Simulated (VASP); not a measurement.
Rb6Zn6F17 (a cell with a defect): single point with LDA

Crystal: Rb6Zn6F17 (a cell with a defect).

```xyz
29
Lattice="6.0058 0.0000 0.0000 -3.0029 5.2011 0.0000 0.0000 0.0000 14.7024" Properties=species:S:1:pos:R:3 pbc="T T T"
Rb    3.3913    1.8113   13.5250
Rb   -0.1836    3.4914    6.4120
Rb    0.2405    3.7697    0.9342
Rb    2.9164    1.8551    8.8420
Rb    0.0212   -0.0075    3.3551
Rb    0.3605    0.4242   11.0933
Zn    3.2174    2.0750    2.0284
Zn    0.1183    3.3799    9.6741
Zn    0.1592    3.6779   12.3040
Zn    3.4454    1.7625    5.3354
Zn    0.2151   -0.0873   -0.1830
Zn   -0.0419    0.0165    7.3388
F     0.3895    1.5702   13.6664
F     1.5128    4.1251   13.4616
F    -1.2586    4.1704   13.5222
F     5.0903    0.8591    5.8735
F     1.7254    1.2119    0.8416
F     3.2204    3.5491    5.9997
F     1.9987    1.2097    6.3904
F    -0.2237    1.8630    8.3768
F    -1.9743    4.3347    8.4923
F     4.5035    1.0535    0.9414
F     3.4785    3.9028    1.0191
F     1.5183    4.0427    8.4453
F    -1.1795    2.6022   11.0789
F     3.0225    0.4398    3.6423
F     1.6522    2.6912   10.8736
F     0.4426    5.0002   11.0129
F     4.2716    2.9549    3.3427
```

| Quantity | Value |
| --- | --- |
| Program | VASP 6.6.1 |
| Task | single point |
| Functional | LDA |
| Potentials or basis | VASP PAW LDA potentials, release 64 (Rb_sv, Zn, F) |
| Cutoff | 520 eV |
| k mesh | 2 × 2 × 1 |
| Occupations | fermi-dirac, width 0.05 eV |
| Spin | no spin polarisation |
| Dipole correction | no |
| Charge | 1 |
| Further INCAR settings | LREAL = Auto; ALGO = Fast; EDIFF = 1e-07; NBANDS = 142; NELECT = 244.0 |

```json
{
  "Largest force": "3.480 eV/Å",
  "Band gap on the k mesh": "3.14 eV, indirect (least direct gap 3.35 eV)"
}
```

Forces on the atoms (eV/Å):
```
Rb  -0.426  0.032 -1.132
Rb   0.609  0.524 -0.499
Rb  -0.220 -0.334  0.640
Rb   0.522 -0.329  0.070
Rb   0.084  0.616  0.304
Rb  -0.231 -0.855 -0.038
Zn   0.120 -1.644 -0.451
Zn   0.408 -0.060  0.058
Zn  -0.343 -1.492 -0.107
Zn  -0.480 -0.496 -1.146
Zn  -0.350  2.810 -2.023
Zn  -0.429  0.204 -0.103
F   -0.770  0.028 -1.044
F    1.634  0.723  0.755
F   -0.287  0.279 -0.360
F   -0.383  0.171 -0.126
F    1.060  0.577  1.876
F   -0.029  0.179 -0.253
F   -0.415 -0.581  0.008
F    0.020 -0.371  0.454
F    1.552 -0.192  0.819
F    0.403 -0.205  0.740
F   -0.390 -2.436  2.139
F   -0.716  0.705 -0.314
F    0.859  0.909 -0.212
F    0.264  1.444  0.257
F   -1.031  0.275  0.319
F   -0.594  0.378 -1.044
F   -0.441 -0.858  0.412
```

Levels at points of the mesh, in eV from the valence-band top:
| k point | band 120 | band 121 | band 122 | band 123 | band 124 | band 125 |
| --- | --- | --- | --- | --- | --- | --- |
| (0.00, 0.00, 0.00) | -0.42 | -0.28 | -0.21 | 3.14 | 4.15 | 4.65 |
| (0.50, 0.00, 0.00) | -0.37 | -0.31 | -0.14 | 4.28 | 5.14 | 5.42 |
| (0.00, 0.50, 0.00) | -0.34 | -0.32 | -0.26 | 4.34 | 5.30 | 5.38 |
| (0.50, 0.50, 0.00) | -0.52 | -0.40 | 0.00 | 4.18 | 5.20 | 5.63 |

Run time: 12 min on 1 thread of Intel(R) Xeon(R) 6975P-C (Granite Rapids), on a shared host, peak memory 0.5 GiB.

Caveat: the k mesh is coarse (spacing up to 0.60 Å⁻¹), so the values aren't converged; the cell carries a net charge on a neutralising background, which shifts energy and pressure; the cell is charged against a uniform background, so pressure and absolute levels hang on convention. LDA gaps usually lie below the measured ones, often by a third to a half.
